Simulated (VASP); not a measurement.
# How SCF threshold and smearing change a VASP run on CaC2

Aim: find what the SCF threshold and smearing change for CaC2, and what they cost. The atoms are off their equilibrium sites, so that forces can be compared too. The series runs use LDA. The SCF threshold tried: EDIFF = 0.01; EDIFF = 0.001; EDIFF = 1E-04; EDIFF = 1E-05; EDIFF = 1E-06; EDIFF = 1E-08. The smearing tried: ISMEAR = -1, SIGMA = 0.01; ISMEAR = -1, SIGMA = 0.05; ISMEAR = -1, SIGMA = 0.1; ISMEAR = -1, SIGMA = 0.2; ISMEAR = -1, SIGMA = 0.5; ISMEAR = 1, SIGMA = 0.01; ISMEAR = 1, SIGMA = 0.05; ISMEAR = 1, SIGMA = 0.1; ISMEAR = 1, SIGMA = 0.2; ISMEAR = 1, SIGMA = 0.5; ISMEAR = -5. The atoms of the start are displaced at random from the sites of a I4/mmm cell.

Calculated with VASP 6.6.1; LDA; plane waves and PAW (Ca_sv, C).

Most raw output is cut from this account.

### 1. Set-up

The structure is triclinic, space group P1 (No. 1). The conventional cell has a = 3.869 Å, b = 3.869 Å, c = 4.211 Å, α = 117.34°, β = 117.34°, γ = 90.00°. Nearest to Ca lie 10 C at 2.57 to 2.84 Å. C has 1 C at 1.25 Å and 5 Ca at 2.58 to 2.84 Å nearest. Nearest to C lie 1 C at 1.25 Å and 5 Ca at 2.57 to 2.83 Å. Farther neighbours are not listed.

As a file:

```cif
data_structure
_symmetry_space_group_name_H-M 'P 1'
_symmetry_Int_Tables_number 1
_cell_length_a 4.2115
_cell_length_b 4.2115
_cell_length_c 4.2115
_cell_angle_alpha 125.317
_cell_angle_beta 125.317
_cell_angle_gamma 81.013
_cell_volume 47.92
loop_
_atom_site_label
_atom_site_type_symbol
_atom_site_fract_x
_atom_site_fract_y
_atom_site_fract_z
_atom_site_occupancy
Ca1 Ca 0.00834 0.01677 0.01044 1
C2 C 0.60288 0.60297 0.99759 1
C3 C 0.40876 0.41003 0.00134 1
```

### 2. SCF threshold: EDIFF = 0.01

EDIFF stops the electronic loop; forces need it tighter than energies do. LDA, the lowest rung, knows the local density alone.

Input file INCAR:

```
SYSTEM = CaC2
PREC = Accurate
ENCUT = 520
EDIFF = 0.01
NELM = 100
ISMEAR = -1
SIGMA = 0.05
LREAL = .FALSE.
ALGO = Normal
GGA = CA
NBANDS = 15
LORBIT = 11
LWAVE = .FALSE.
LCHARG = .FALSE.
KPAR = 4
ISIF = 2
```

Input file POSCAR:

```
CaC2
1.0
   -1.9342985994      1.9342985994      3.2021112425
    1.9342985994     -1.9342985994      3.2021112425
    1.9342985994      1.9342985994     -3.2021112425
Ca C
1 2
Direct
    0.0083370000      0.0167710000      0.0104380000
    0.6028760000      0.6029720000     -0.0024080000
    0.4087620000      0.4100270000      0.0013410000
```

Input file KPOINTS:

```
Automatic mesh
0
Gamma
8 8 10
0 0 0
```

The projector-augmented-wave data sets are Ca_sv and C (PBE family, release 64).

Started as:

```bash
> mpirun -np 4 vasp_std
```

Elapsed: 14 s, on 4 MPI ranks of Intel Xeon 6975P-C (Granite Rapids), shared host; peak memory 1.3 GiB.

The gap is read on the k-mesh alone, so it is an upper bound where the band edges lie off the mesh. The PAW data sets were made with PBE, though LDA sets exist; this is a small mismatch.

Numbers from this step:

- electronic steps: 9
- electrons: 18
- bands: 15
- irreducible k points: 324
- symmetry operations: 1
- free energy (TOTEN): -22.22 eV
- Fermi energy: 1.793 eV
- pressure: -3.807 GPa
- metallic: no
- valence top at k: 0.5, 0.5, 0.5
- conduction bottom at k: 0, 0, 0.5
- least direct gap at k: 0, 0, 0.5
- gap on the k-mesh: 1.184 eV
- least direct gap on the k-mesh: 2.238 eV

The series starts at -7.4064 eV an atom and -3.81 GPa, after 9 cycles in 14 s.

### 3. SCF threshold: EDIFF = 0.001

INCAR: that of step 2 with these lines changed.

```diff
@@ -3,3 +3,3 @@
 ENCUT = 520
-EDIFF = 0.01
+EDIFF = 0.001
 NELM = 100
```

POSCAR is that of step 2.

KPOINTS is that of step 2.

Started as:

```bash
> mpirun -np 4 vasp_std
```

Wall time 15 s (4 MPI ranks); peak memory 1.3 GiB.

Against the run before the energy moves by -0.05 meV an atom and the pressure by +0.07 GPa, after 10 cycles in 15 s.

### 4. SCF threshold: EDIFF = 1E-04

INCAR: that of step 3 with these lines changed.

```diff
@@ -3,3 +3,3 @@
 ENCUT = 520
-EDIFF = 0.001
+EDIFF = 1E-04
 NELM = 100
```

POSCAR is that of step 3.

KPOINTS is that of step 3.

Started as:

```bash
> mpirun -np 4 vasp_std
```

Elapsed: 16 s, on 4 MPI ranks; peak memory 1.3 GiB; 63 s of CPU time.

Against the run before the energy moves by -0.02 meV an atom and the pressure by +0.02 GPa, after 11 cycles in 16 s.

### 5. SCF threshold: EDIFF = 1E-05

INCAR: that of step 4 with these lines changed.

```diff
@@ -3,3 +3,3 @@
 ENCUT = 520
-EDIFF = 1E-04
+EDIFF = 1E-05
 NELM = 100
```

POSCAR is that of step 4.

KPOINTS is that of step 4.

Started as:

```bash
> mpirun -np 4 vasp_std
```

Run time: 19 s. Hardware: 4 MPI ranks; peak memory 1.3 GiB; 73 s of CPU time.

Against the run before the energy moves by +0.01 meV an atom and the pressure by +0.02 GPa, after 13 cycles in 19 s.

### 6. SCF threshold: EDIFF = 1E-06

INCAR: that of step 5 with these lines changed.

```diff
@@ -3,3 +3,3 @@
 ENCUT = 520
-EDIFF = 1E-05
+EDIFF = 1E-06
 NELM = 100
```

POSCAR is that of step 5.

KPOINTS is that of step 5.

Started as:

```bash
> mpirun -np 4 vasp_std
```

Run time: 21 s. Hardware: 4 MPI ranks; peak memory 1.3 GiB.

Against the run before the energy stays within 0.01 meV an atom and the pressure within 0.01 GPa, after 14 cycles in 21 s.

### 7. SCF threshold: EDIFF = 1E-08

INCAR: that of step 6 with these lines changed.

```diff
@@ -3,3 +3,3 @@
 ENCUT = 520
-EDIFF = 1E-06
+EDIFF = 1E-08
 NELM = 100
```

POSCAR is that of step 6.

KPOINTS is that of step 6.

Started as:

```bash
> mpirun -np 4 vasp_std
```

It took 23 s on 4 MPI ranks; peak memory 1.3 GiB; 87 s of CPU time.

Against the run before the energy stays within 0.01 meV an atom and the pressure within 0.01 GPa, after 15 cycles in 23 s.

### 8. The SCF threshold series as a table

This step: convergence of LDA results with the threshold; plane waves and PAW (VASP 6.6.1).

Derived from the runs above.

Differences are taken from the run with EDIFF = 1E-08. Results of the series, by row:

```
      setting     status  energy less the reference (meV/atom)  pressure (GPa)  largest force difference (meV/Å)  gap (eV)  SCF cycles  wall time (s)
 EDIFF = 0.01  converged                               0.06041          -3.807                             42.81     1.184           9           13.8
EDIFF = 0.001  converged                              0.009433          -3.733                             6.848     1.176          10             15
EDIFF = 1E-04  converged                             -0.008063          -3.714                             27.32     1.172          11           16.2
EDIFF = 1E-05  converged                               1.67e-5           -3.69                             2.528     1.179          13             19
EDIFF = 1E-06  converged                                     0          -3.692                             0.316     1.178          14             21
EDIFF = 1E-08  converged                                     0          -3.692                                 0     1.178          15             23
```

### 9. Smearing: ISMEAR = -1, SIGMA = 0.01

This step: LDA; plane waves and PAW (Ca_sv, C) (VASP 6.6.1).

With a gap, smearing should do nothing until its tail reaches across the gap.

INCAR: that of step 7 with these lines changed.

```diff
@@ -3,6 +3,6 @@
 ENCUT = 520
-EDIFF = 1E-08
+EDIFF = 1E-06
 NELM = 100
 ISMEAR = -1
-SIGMA = 0.05
+SIGMA = 0.01
 LREAL = .FALSE.
```

POSCAR is that of step 7.

KPOINTS is that of step 7.

Started as:

```bash
> mpirun -np 4 vasp_std
```

Elapsed: 21 s, on 4 MPI ranks; peak memory 1.3 GiB; 79 s of CPU time.

Numbers from this step:

- electronic steps: 14
- Fermi energy: 1.415 eV

The series starts at -7.4065 eV an atom and -3.69 GPa, after 14 cycles in 21 s. The entropy term T·S comes to 0.00 meV an atom in size.

### 10. Smearing: ISMEAR = -1, SIGMA = 0.05

INCAR: that of step 9 with these lines changed.

```diff
@@ -6,3 +6,3 @@
 ISMEAR = -1
-SIGMA = 0.01
+SIGMA = 0.05
 LREAL = .FALSE.
```

POSCAR is that of step 9.

KPOINTS is that of step 9.

Started as:

```bash
> mpirun -np 4 vasp_std
```

Elapsed: 21 s, on 4 MPI ranks; peak memory 1.3 GiB; 79 s of CPU time.

Against the run before the energy at zero width stays within 0.01 meV an atom and the pressure within 0.01 GPa, after 14 cycles in 21 s. The entropy term T·S comes to 0.00 meV an atom in size.

### 11. Smearing: ISMEAR = -1, SIGMA = 0.1

INCAR: that of step 10 with these lines changed.

```diff
@@ -6,3 +6,3 @@
 ISMEAR = -1
-SIGMA = 0.05
+SIGMA = 0.1
 LREAL = .FALSE.
```

POSCAR is that of step 10.

KPOINTS is that of step 10.

Started as:

```bash
> mpirun -np 4 vasp_std
```

Wall time 21 s (4 MPI ranks); peak memory 1.3 GiB; 78 s of CPU time.

Against the run before the energy at zero width moves by +0.01 meV an atom while the pressure stays within 0.01 GPa, after 14 cycles in 21 s. The entropy term T·S comes to 0.04 meV an atom in size.

### 12. Smearing: ISMEAR = -1, SIGMA = 0.2

INCAR: that of step 11 with these lines changed.

```diff
@@ -6,3 +6,3 @@
 ISMEAR = -1
-SIGMA = 0.1
+SIGMA = 0.2
 LREAL = .FALSE.
```

POSCAR is that of step 11.

KPOINTS is that of step 11.

Started as:

```bash
> mpirun -np 4 vasp_std
```

Run time: 21 s. Hardware: 4 MPI ranks; peak memory 1.3 GiB; 80 s of CPU time.

Against the run before the energy at zero width moves by +0.73 meV an atom and the pressure by -0.02 GPa, after 14 cycles in 21 s. The entropy term T·S comes to 2.34 meV an atom in size.

### 13. Smearing: ISMEAR = -1, SIGMA = 0.5

INCAR: that of step 12 with these lines changed.

```diff
@@ -6,3 +6,3 @@
 ISMEAR = -1
-SIGMA = 0.2
+SIGMA = 0.5
 LREAL = .FALSE.
```

POSCAR is that of step 12.

KPOINTS is that of step 12.

Started as:

```bash
> mpirun -np 4 vasp_std
```

Elapsed: 21 s, on 4 MPI ranks; peak memory 1.3 GiB.

Against the run before the energy at zero width moves by +20.90 meV an atom and the pressure by -0.03 GPa, after 14 cycles in 21 s. The entropy term T·S comes to 93.79 meV an atom in size.

### 14. Smearing: ISMEAR = 1, SIGMA = 0.01

INCAR: that of step 13 with these lines changed.

```diff
@@ -5,4 +5,4 @@
 NELM = 100
-ISMEAR = -1
-SIGMA = 0.5
+ISMEAR = 1
+SIGMA = 0.01
 LREAL = .FALSE.
```

POSCAR is that of step 13.

KPOINTS is that of step 13.

Started as:

```bash
> mpirun -np 4 vasp_std
```

Wall time 20 s (4 MPI ranks); peak memory 1.3 GiB; 78 s of CPU time.

Methfessel-Paxton smearing is not meant for a cell with a gap.

Against the first of the series the energy at zero width stays within 0.01 meV an atom and the pressure within 0.01 GPa, after 14 cycles in 20 s. The entropy term T·S comes to 0.00 meV an atom in size.

### 15. Smearing: ISMEAR = 1, SIGMA = 0.05

INCAR: that of step 14 with these lines changed.

```diff
@@ -6,3 +6,3 @@
 ISMEAR = 1
-SIGMA = 0.01
+SIGMA = 0.05
 LREAL = .FALSE.
```

POSCAR is that of step 14.

KPOINTS is that of step 14.

Started as:

```bash
> mpirun -np 4 vasp_std
```

Wall time 29 s (4 MPI ranks); peak memory 1.3 GiB; 83 s of CPU time.

Against the run before the energy at zero width stays within 0.01 meV an atom and the pressure within 0.01 GPa, after 14 cycles in 29 s. The entropy term T·S comes to 0.02 meV an atom in size.

### 16. Smearing: ISMEAR = 1, SIGMA = 0.1

INCAR: that of step 15 with these lines changed.

```diff
@@ -6,3 +6,3 @@
 ISMEAR = 1
-SIGMA = 0.05
+SIGMA = 0.1
 LREAL = .FALSE.
```

POSCAR is that of step 15.

KPOINTS is that of step 15.

Started as:

```bash
> mpirun -np 4 vasp_std
```

It took 32 s on 4 MPI ranks; peak memory 1.3 GiB.

Against the run before the energy at zero width moves by +0.01 meV an atom while the pressure stays within 0.01 GPa, after 14 cycles in 32 s. The entropy term T·S comes to 0.09 meV an atom in size.

### 17. Smearing: ISMEAR = 1, SIGMA = 0.2

INCAR: that of step 16 with these lines changed.

```diff
@@ -6,3 +6,3 @@
 ISMEAR = 1
-SIGMA = 0.1
+SIGMA = 0.2
 LREAL = .FALSE.
```

POSCAR is that of step 16.

KPOINTS is that of step 16.

Started as:

```bash
> mpirun -np 4 vasp_std
```

The job ended after 33 s (4 MPI ranks; peak memory 1.3 GiB; 84 s of CPU time).

Against the run before the energy at zero width moves by +0.03 meV an atom while the pressure stays within 0.01 GPa, after 14 cycles in 33 s. The entropy term T·S comes to 0.53 meV an atom in size.

### 18. Smearing: ISMEAR = 1, SIGMA = 0.5

INCAR: that of step 17 with these lines changed.

```diff
@@ -6,3 +6,3 @@
 ISMEAR = 1
-SIGMA = 0.2
+SIGMA = 0.5
 LREAL = .FALSE.
```

POSCAR is that of step 17.

KPOINTS is that of step 17.

Started as:

```bash
> mpirun -np 4 vasp_std
```

It took 35 s on 4 MPI ranks; peak memory 1.3 GiB.

Against the run before the energy at zero width moves by +0.10 meV an atom and the pressure by -0.04 GPa, after 14 cycles in 35 s. The entropy term T·S comes to 8.86 meV an atom in size.

### 19. Smearing: ISMEAR = -5

INCAR: that of step 18 with these lines changed.

```diff
@@ -5,4 +5,4 @@
 NELM = 100
-ISMEAR = 1
-SIGMA = 0.5
+ISMEAR = -5
+SIGMA = 0.05
 LREAL = .FALSE.
```

POSCAR is that of step 18.

KPOINTS is that of step 18.

Started as:

```bash
> mpirun -np 4 vasp_std
```

Wall time 35 s (4 MPI ranks); peak memory 1.3 GiB; 89 s of CPU time.

Against the first of the series the energy at zero width stays within 0.01 meV an atom and the pressure within 0.01 GPa, after 14 cycles in 35 s.

### 20. The smearing series as a table

This step: convergence of LDA results with the smearing; plane waves and PAW (VASP 6.6.1).

No new run; the numbers come from the runs before.

Differences are taken from the run with ISMEAR = -1, SIGMA = 0.01. Results of the series, by row:

```
                  setting     status  energy less the reference (meV/atom)  pressure (GPa)  largest force difference (meV/Å)  gap (eV)  SCF cycles  wall time (s)
ISMEAR = -1, SIGMA = 0.01  converged                                     0          -3.692                                 0     1.178          14             21
ISMEAR = -1, SIGMA = 0.05  converged                               2.00e-5          -3.692                             0.001     1.178          14             21
 ISMEAR = -1, SIGMA = 0.1  converged                               0.01329          -3.692                             0.247     1.178          14             21
 ISMEAR = -1, SIGMA = 0.2  converged                                0.7389          -3.707                             11.51     1.181          14             21
 ISMEAR = -1, SIGMA = 0.5  converged                                 21.64          -3.742                             275.6     1.228          14             21
 ISMEAR = 1, SIGMA = 0.01  converged                                     0          -3.692                                 0     1.178          14             20
 ISMEAR = 1, SIGMA = 0.05  converged                              0.001073          -3.692                             0.064     1.178          14             29
  ISMEAR = 1, SIGMA = 0.1  converged                               0.01174          -3.692                             0.072     1.178          14           32.1
  ISMEAR = 1, SIGMA = 0.2  converged                               0.03875          -3.692                             0.253     1.178          14             33
  ISMEAR = 1, SIGMA = 0.5  converged                                0.1425          -3.732                             3.598     1.181          14             35
              ISMEAR = -5  converged                                     0          -3.692                                 0     1.178          14             35
```

### 21. Summary of results

```
SCF threshold from which the energy stays within 10 meV/atom of the reference : EDIFF = 0.01
SCF threshold from which the energy stays within 1 meV/atom of the reference  : EDIFF = 0.01
SCF threshold from which the pressure stays within 0.2 GPa of the reference   : EDIFF = 0.01
spread of the pressure over the SCF threshold                                 : 0.117 GPa
spread of the energy over the SCF threshold                                   : 0.0685 meV/atom
spread of the pressure over the smearing                                      : 0.0502 GPa
spread of the energy over the smearing                                        : 21.6 meV/atom
```

What this shows: From EDIFF = 0.01 on, the energy stays within 1 meV an atom of the reference, at 60 % of its time. The pressure holds within 0.2 GPa from EDIFF = 0.01 on. The loosest stop saves 6 of 15 cycles and costs +0.1 meV an atom, -0.11 GPa, 42.8 meV/Å in forces. The usual rule keeps the entropy term T·S under 1 meV an atom, which holds up to a width of 0.1 eV for Fermi-Dirac and 0.2 eV for first-order Methfessel-Paxton. Farthest in energy from the narrowest smearing lies ISMEAR = -1, SIGMA = 0.5 (+21.6 meV an atom, -0.05 GPa, 275.6 meV/Å in forces). Methfessel-Paxton smearing is made for metals and can give negative occupations at band edges.

[Lines on the potential files, build, host, timing and source positions are cut from VASP's logs without a mark.]

[Logs are printed without paths, hosts, clocks, repeated set-up lines and the standing remarks that a program may print on its own settings, such as how far it seeks lower states.]

[Hosts, paths, dates, database ids (printed as entryN), source tags and the programs' standing remarks are cut or masked in the printed files.]

[A measured line is paired with the nearest computed mode of its activity, which favours agreement.]

[In band tables of VASP the shares of atoms and orbitals are scaled to a sum of 1 inside the atoms' spheres.]
